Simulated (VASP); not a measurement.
# BrCl (P1) in VASP: further runs

BrCl is run at these levels: PBEsol; tasks: single point.

All numbers are computed with VASP 6.6.1; they aren't measurements. Logs are shortened: lines on timing, memory, paths and dates and some standing lists are left out, and cuts for length are marked.

## (1) The cell of the first run

The typed cell holds 4 atoms: a = 4.747 Å, b = 4.747 Å, c = 7.821 Å, α = 90.00°, β = 90.00°, γ = 63.99°.

## (2) Single point, PBEsol (atom 1 (Br) moved by (-0.225, +0.000) A along x and z)

Contents of INCAR:

```
SYSTEM = BrCl
  PREC = Accurate
  ENCUT = 520
  EDIFF = 1E-7
  ISMEAR = 0
  SIGMA = 0.05
  LREAL = .FALSE.
  LASPH = .TRUE.
  NELM = 100
  ALGO = Normal
  ISIF = 2
  LWAVE = .FALSE.
  LCHARG = .FALSE.
  GGA = PS
  NBANDS = 22
```

Contents of KPOINTS:

```
Automatic mesh
0
G
  6 6 4
  0 0 0
```

Contents of POSCAR:

```
BrCl
1.0
    4.0255360000     -2.5150690000      0.0000000000
    4.0255360000      2.5150690000      0.0000000000
    0.0000000000      0.0000000000      7.8211230000
Br Cl
2 2
Direct
    0.9659104110     -0.0218035890      0.3734760000
    0.0061430000      0.9938570000      0.8734760000
    0.2825060000      0.7174940000      0.6265240000
    0.7174940000      0.2825060000      0.1265240000
```

Potentials or basis: VASP PAW PBE potentials, release 64 (Br, Cl).

Launch:

```
cat potpaw_PBE.64/Br/POTCAR potpaw_PBE.64/Cl/POTCAR > POTCAR
mpirun -np 1 vasp_std > vasp.out
```

OUTCAR:

```text
SYSTEM = BrCl
   PREC = Accurate
   ENCUT = 520
   EDIFF = 1E-7
   ISMEAR = 0
   LREAL = .FALSE.
   LASPH = .TRUE.
   NELM = 100
   ISIF = 2
   GGA = PS

 ion  position               nearest neighbor table
   1  0.966  0.978  0.373-   4 2.39   3 2.46
   2  0.006  0.994  0.873-   3 2.38   4 2.45
   3  0.283  0.717  0.627-   2 2.38   1 2.46
   4  0.717  0.283  0.127-   1 2.39   2 2.45

  LATTYP: Found a base centered orthorhombic cell.
 ALAT       =     5.0301380000
 B/A-ratio  =     1.6005668234
 C/A-ratio  =     1.5548525706

  Lattice vectors:

 A1 = (  -4.0255360000,  -2.5150690000,   0.0000000000)
 A2 = (   4.0255360000,  -2.5150690000,   0.0000000000)
 A3 = (   0.0000000000,   0.0000000000,   7.8211230000)

Analysis of symmetry for initial positions (statically):
=====================================================================
 Subroutine PRICEL returns:
 Original cell was already a primitive cell.

 Routine SETGRP: Setting up the symmetry group for a
 base centered orthorhombic supercell.

 Subroutine GETGRP returns: Found  1 space group operations
 (whereof  1 operations were pure point group operations)
 out of a pool of  8 trial point group operations.

The static configuration has the point symmetry C_1 .

Analysis of symmetry for dynamics (positions and initial velocities):
=====================================================================
 Subroutine PRICEL returns:
 Original cell was already a primitive cell.

 Routine SETGRP: Setting up the symmetry group for a
 base centered orthorhombic supercell.

 Subroutine GETGRP returns: Found  1 space group operations
 (whereof  1 operations were pure point group operations)
 out of a pool of  8 trial point group operations.

The dynamic configuration has the point symmetry C_1 .

 Subroutine INISYM returns: Found  1 space group operations
 (whereof  1 operations are pure point group operations),
 and found     1 'primitive' translations

----------------------------------------------------------------------------------------

                                     Primitive cell

  volume of cell :     158.3699

  direct lattice vectors                    reciprocal lattice vectors
     4.025536000 -2.515069000  0.000000000     0.124207062 -0.198801703  0.000000000
     4.025536000  2.515069000  0.000000000     0.124207062  0.198801703  0.000000000
     0.000000000  0.000000000  7.821123000     0.000000000  0.000000000  0.127858877

  length of vectors
     4.746631665  4.746631665  7.821123000     0.234413121  0.234413121  0.127858877

  position of ions in fractional coordinates (direct lattice)
     0.965910411  0.978196411  0.373476000
     0.006143000  0.993857000  0.873476000
     0.282506000  0.717494000  0.626524000
     0.717494000  0.282506000  0.126524000

  ion indices of the primitive-cell ions
   primitive index   ion index
                 1           1
                 2           2
                 3           3
                 4           4

----------------------------------------------------------------------------------------

 KPOINTS: Automatic mesh

Automatic generation of k-mesh.
 Grid dimensions read from file:
 generate k-points for:    6    6    4

 Generating k-lattice:

  Cartesian coordinates                     Fractional coordinates (reciprocal lattice)
     0.020701177 -0.033133617  0.000000000     0.166666667  0.000000000  0.000000000
     0.020701177  0.033133617  0.000000000     0.000000000  0.166666667  0.000000000
     0.000000000  0.000000000  0.031964719     0.000000000  0.000000000  0.250000000

  Length of vectors
     0.039068854  0.039068854  0.031964719

  Shift w.r.t. Gamma in fractional coordinates (k-lattice)
     0.000000000  0.000000000  0.000000000

 Subroutine IBZKPT returns following result:
 ===========================================

 Found     76 irreducible k-points:

 Following reciprocal coordinates:
            Coordinates               Weight
  0.000000  0.000000  0.000000      1.000000
  0.166667  0.000000  0.000000      2.000000
 -0.000000 -0.166667  0.000000      2.000000
  0.333333  0.000000  0.000000      2.000000
  0.000000 -0.333333  0.000000      2.000000
  0.500000 -0.000000  0.000000      1.000000
[... 16 lines left out ...]
 -0.166667 -0.000000  0.250000      2.000000
 -0.000000 -0.166667 -0.250000      2.000000
 [... further k-points ...]
   k-points           NKPTS =     76   k-points in BZ     NKDIM =     76   number of bands    NBANDS=     22
   number of dos      NEDOS =    301   number of ions     NIONS =      4
   total plane-waves  NPLWV =  77760
   dimension x,y,z NGX =    36 NGY =   36 NGZ =   60
   dimension x,y,z NGXF=    72 NGYF=   72 NGZF=  120
   ions per type =               2   2
   NGX,Y,Z   is equivalent  to a cutoff of  12.61, 12.61, 12.75 a.u.
   NGXF,Y,Z  is equivalent  to a cutoff of  25.22, 25.22, 25.51 a.u.
 SYSTEM =  BrCl
   PREC   = accura    normal or accurate (medium, high low for compatibility)
   ISTART =      0    job   : 0-new  1-cont  2-samecut
   ICHARG =      2    charge: 1-file 2-atom 10-const
   ISPIN  =      1    spin polarized calculation?
   LNONCOLLINEAR =      F non collinear calculations
   LSORBIT =      F    spin-orbit coupling
   LASPH  =      T    aspherical Exc in radial PAW
   ENCUT  =  520.0 eV  38.22 Ry    6.18 a.u.   8.83  8.83 14.54*2*pi/ulx,y,z
   NELM   =    100;   NELMIN=  2; NELMDL= -5     # of ELM steps
   EDIFF  = 0.1E-06   stopping-criterion for ELM
   LREAL  =      F    real-space projection
   EDIFFG = 0.1E-05   stopping-criterion for IOM
   NSW    =      0    number of steps for IOM
   IBRION =     -1    ionic relax: 0-MD 1-quasi-New 2-CG
   NFREE  =      0    steps in history (QN), initial steepest desc. (CG)
   ISIF   =      2    stress and relaxation
   ISYM   =      2    0-nonsym 1-usesym 2-fastsym
   POTIM  = 0.5000    time-step for ionic-motion
   TEBEG  =    0.0;   TEEND  =   0.0 temperature during run
   PSTRESS=    0.0 pullay stress
   NELECT =      28.0000    total number of electrons
   NUPDOWN=      -1.0000    fix difference up-down
   EMIN   =  10.00;   EMAX   =-10.00  energy-range for DOS
   EFERMI =   0.00;   METHOD = LEGACY
   ISMEAR =     0;   SIGMA  =   0.05  broadening in eV -4-tet -1-fermi 0-gaus
   EFERMI_NEDOS =   21; number of points for ismear=-14 and -15
   IALGO  =     38    algorithm
   IMIX   =      4    mixing-type and parameters
     AMIX     =   0.40;   BMIX     =  1.00
     AMIX_MAG =   1.60;   BMIX_MAG =  1.00
  volume/ion in A,a.u.               =      39.59       267.18
  Fermi-wavevector in a.u.,A,eV,Ry     =   0.918833  1.736343 11.486775  0.844254
  Thomas-Fermi vector in A             =   2.043959
   LORBIT       =      0    0 simple, 1 ext, 2 COOP (PROOUT), +10 PAW based schemes
   GGA     = PS    functional components
   LHFCALC =     F    Hartree Fock is set to
   AEXX    =    0.0000 exact exchange contribution
   IVDW    =     0    specifies the selected vdW correction
   LEPSILON=     F    determine dielectric tensor
   LRPA    =     F    only Hartree local field effects (RPA)
 non-spin polarized calculation
 Gauss-broadening in eV      SIGMA  =   0.05
  energy-cutoff  :      520.00
  volume of cell :      158.37
 maximum number of plane-waves:      4291
   NGX = 17   NGY = 17   NGZ = 29

 number of electron      28.0000001 magnetization

 Free energy of the ion-electron system (eV)
  ---------------------------------------------------
  ext. energy  EPLUGINS =         0.00000000
  ---------------------------------------------------
  free energy    TOTEN  =        -7.84040904 eV

  energy without entropy =       -7.84040904  energy(sigma->0) =       -7.84040904

 E-fermi :  -1.5403     XC(G=0):  -6.7950

 val. band max:       -1.7410552514   @ k =   0.5000   0.5000   0.0000
 cond. band min:      -0.0091859846   @ k =   0.0000   0.0000   0.2500
 fundamental gap:      1.7318692667
 Fermi energy:        -1.5403096314

 k-point     1 :       0.0000    0.0000    0.0000
  band No.  band energies     occupation
      1     -17.6321      2.00000
      2     -16.5027      2.00000
      3     -15.8476      2.00000
      4     -14.0214      2.00000
      5      -7.3489      2.00000
      6      -5.9569      2.00000
[... 14 lines left out ...]
     21       7.6792      0.00000
     22       7.8373      0.00000

 k-point     2 :       0.1667    0.0000    0.0000
  band No.  band energies     occupation
      1     -17.6145      2.00000
      2     -16.5038      2.00000
      3     -15.8393      2.00000
      4     -14.0408      2.00000
      5      -7.3823      2.00000
      6      -6.0264      2.00000
[... 14 lines left out ...]
     21       7.3382      0.00000
     22       7.5327      0.00000

 k-point     3 :      -0.0000   -0.1667    0.0000
  band No.  band energies     occupation
      1     -17.6145      2.00000
      2     -16.5030      2.00000
      3     -15.8403      2.00000
      4     -14.0408      2.00000
      5      -7.3826      2.00000
      6      -6.0261      2.00000
[... 14 lines left out ...]
     21       7.3796      0.00000
     22       7.4902      0.00000

 k-point     4 :       0.3333    0.0000    0.0000
  band No.  band energies     occupation
      1     -17.5783      2.00000
      2     -16.5070      2.00000
      3     -15.8226      2.00000
      4     -14.0795      2.00000
      5      -7.4501      2.00000
      6      -6.1716      2.00000
[... 14 lines left out ...]
     21       7.4026      0.00000
     22       7.7453      0.00000

 k-point     5 :       0.0000   -0.3333    0.0000
  band No.  band energies     occupation
      1     -17.5782      2.00000
      2     -16.5046      2.00000
      3     -15.8254      2.00000
      4     -14.0796      2.00000
      5      -7.4510      2.00000
      6      -6.1707      2.00000
[... 417 lines left out ...]
 k-point    22 :       0.1667    0.0000    0.2500
  band No.  band energies     occupation
      1     -17.5228      2.00000
      2     -16.8407      2.00000
      3     -15.4148      2.00000
      4     -14.2489      2.00000
      5      -7.1652      2.00000
      6      -6.1856      2.00000
[... 14 lines left out ...]
     21       7.3030      0.00000
     22       7.7473      0.00000

 k-point    23 :      -0.1667   -0.0000    0.2500
  band No.  band energies     occupation
      1     -17.5224      2.00000
      2     -16.8419      2.00000
      3     -15.4132      2.00000
      4     -14.2498      2.00000
      5      -7.1665      2.00000
      6      -6.1836      2.00000
[... 14 lines left out ...]
     21       7.3612      0.00000
     22       7.7160      0.00000

 k-point    24 :      -0.0000   -0.1667   -0.2500
  band No.  band energies     occupation
      1     -17.5224      2.00000
      2     -16.8414      2.00000
      3     -15.4140      2.00000
      4     -14.2497      2.00000
      5      -7.1675      2.00000
      6      -6.1824      2.00000
[... 14 lines left out ...]
     21       7.3679      0.00000
     22       7.7098      0.00000

 [... further k-points ...]

------------------------ aborting loop because EDIFF is reached ----------------------------------------

  FORCE on cell =-STRESS in cart. coord.  units (eV):
  Direction    XX          YY          ZZ          XY          YZ          ZX
  --------------------------------------------------------------------------------------
  -------------------------------------------------------------------------------------
  Total       -0.2806749     -1.1071504     -1.9598943      0.0014803      0.0279410      0.0029014
  in kB       -2.8394972    -11.2006818    -19.8276158      0.0149753      0.2826702      0.0293523
  external PRESSURE =     -11.2892649 kB  Pullay stress =       0.0000000 kB

 VOLUME and BASIS-vectors are now :
 -----------------------------------------------------------------------------
  energy-cutoff  :      520.00
  volume of cell :      158.37
      direct lattice vectors                 reciprocal lattice vectors
     4.025536000 -2.515069000  0.000000000     0.124207062 -0.198801703  0.000000000
     4.025536000  2.515069000  0.000000000     0.124207062  0.198801703  0.000000000
     0.000000000  0.000000000  7.821123000     0.000000000  0.000000000  0.127858877

 POSITION                                       TOTAL-FORCE (eV/Angst)
 -----------------------------------------------------------------------------------
      7.82607      0.03090      2.92100         0.419745     -0.010238     -0.008664
      4.02554      2.48417      6.83156        -0.042520      0.021605      0.012136
      4.02554      1.09402      4.90012        -0.184347      0.315957     -0.010235
      4.02554     -1.09402      0.98956        -0.192878     -0.327324      0.006763
 -----------------------------------------------------------------------------------
    total drift:                               -0.000063     -0.000012      0.000555

  FREE ENERGIE OF THE ION-ELECTRON SYSTEM (eV)
  ---------------------------------------------------
  free  energy   TOTEN  =        -7.8404090410 eV

  energy  without entropy=       -7.8404090410  energy(sigma->0) =       -7.84040904
```

It took 2.6 min on 1 thread of Intel Xeon Platinum 8375C at 2.90GHz (Ice Lake), shared host; peak memory 0.39 GiB.

What came out:

```yaml
Free_energy: -7.8404 eV
Pressure: -1.1 GPa
Largest_force: 0.420 eV/Å
Band_gap_on_the_k_mesh: 1.73 eV (least direct gap 1.82 eV)
```

Forces in eV/Å, atoms in the order of the input:
```
Br   0.420 -0.010 -0.009
Br  -0.043  0.022  0.012
Cl  -0.184  0.316 -0.010
Cl  -0.193 -0.327  0.007
```

Stress tensor (GPa, compression positive):
```
-0.28  0.00  0.00
 0.00 -1.12  0.03
 0.00  0.03 -1.98
```

Levels at points of the mesh, in eV from the valence-band top:
```csv
k point,band 10,band 11,band 12,band 13,band 14,band 15,band 16,band 17,band 18,band 19
"(0.00, 0.00, 0.00)",-1.93,-1.52,-0.95,-0.91,-0.14,1.76,2.71,5.44,6.95,8.26
"(0.50, 0.00, 0.00)",-2.00,-1.43,-1.20,-1.01,-0.18,1.91,2.80,6.90,7.92,8.31
"(0.00, 0.50, 0.00)",-2.03,-1.42,-1.23,-0.97,-0.18,1.91,2.80,6.90,7.89,8.30
"(0.50, 0.50, 0.00)",-2.17,-1.60,-1.37,-0.96,0.00,1.82,2.68,7.43,8.17,8.50
"(0.00, 0.00, 0.50)",-2.24,-0.98,-0.92,-0.48,-0.41,1.88,1.98,6.27,6.30,8.83
"(0.50, 0.00, 0.50)",-2.42,-0.77,-0.61,-0.44,-0.27,2.15,2.26,7.34,7.60,8.52
"(0.00, 0.50, 0.50)",-2.43,-0.75,-0.62,-0.44,-0.27,2.15,2.26,7.33,7.59,8.52
"(0.50, 0.50, 0.50)",-2.42,-0.97,-0.91,-0.57,-0.49,1.90,1.99,8.44,8.56,9.13
```

Caveat: the cell differs from its parent crystal (atom 1 (Br) moved by (-0.225, +0.000) A along x and z); the PAW data sets were made with another functional, which shifts forces and pressure a little. A k mesh can miss the band edges.

## (3) Single point, PBEsol (atom 1 (Br) moved by (-0.450, +0.000) A along x and z)

Contents of INCAR:

```
ALGO = Normal
EDIFF = 1E-6
ENCUT = 520
GGA = PS
ISIF = 2
ISMEAR = 0
LASPH = True
LCHARG = False
LREAL = False
LWAVE = False
NBANDS = 22
NELM = 100
PREC = Accurate
SIGMA = 0.05
```

Contents of KPOINTS:

```
k-points
0
Gamma
  6 6 4
```

Edit POSCAR of step 2 so:

```diff
@@ -8,3 +8,3 @@
 Direct
-    0.9659104110     -0.0218035890      0.3734760000
+    0.9379638220     -0.0497501780      0.3734760000
     0.0061430000      0.9938570000      0.8734760000
```

Potentials or basis: VASP PAW PBE potentials, release 64 (Br, Cl).

Launch:

```
cat potpaw_PBE.64/Br/POTCAR potpaw_PBE.64/Cl/POTCAR > POTCAR
mpirun -np 1 vasp_std > vasp.out
```

Wall time 2.4 min (1 thread of Intel Xeon Platinum 8375C at 2.90GHz (Ice Lake), shared host); peak memory 0.39 GiB.

It converged, with:

```yaml
Free_energy: -7.7015 eV
Pressure: -1.3 GPa
Largest_force: 0.809 eV/Å
Band_gap_on_the_k_mesh: 1.58 eV (least direct gap 1.69 eV)
```

Forces on the atoms (eV/Å):
```
Br   0.806  0.027 -0.064
Br  -0.076  0.015  0.011
Cl  -0.351  0.361  0.001
Cl  -0.379 -0.403  0.052
```

Stress tensor (GPa, compression positive):
```
-0.54 -0.01  0.03
-0.01 -1.29  0.09
 0.03  0.09 -2.16
```

Levels at points of the mesh, in eV from the valence-band top:
```
           k point  band 12  band 13  band 14  band 15  band 16  band 17
(0.00, 0.00, 0.00)    -0.91    -0.78    -0.17     1.60     2.60     5.48
(0.50, 0.00, 0.00)    -1.10    -0.90    -0.17     1.77     2.67     6.99
(0.00, 0.50, 0.00)    -1.13    -0.85    -0.16     1.76     2.67     6.99
(0.50, 0.50, 0.00)    -1.16    -0.92     0.00     1.69     2.57     7.49
(0.00, 0.00, 0.50)    -0.93    -0.48    -0.26     1.65     2.00     6.28
(0.50, 0.00, 0.50)    -0.64    -0.45    -0.05     1.89     2.30     7.25
(0.00, 0.50, 0.50)    -0.65    -0.44    -0.05     1.89     2.30     7.22
(0.50, 0.50, 0.50)    -0.89    -0.58    -0.34     1.70     2.03     8.20
```

Caveat: the cell differs from its parent crystal (atom 1 (Br) moved by (-0.450, +0.000) A along x and z); the PAW data sets were made with another functional, which shifts forces and pressure a little. A k mesh can miss the band edges.
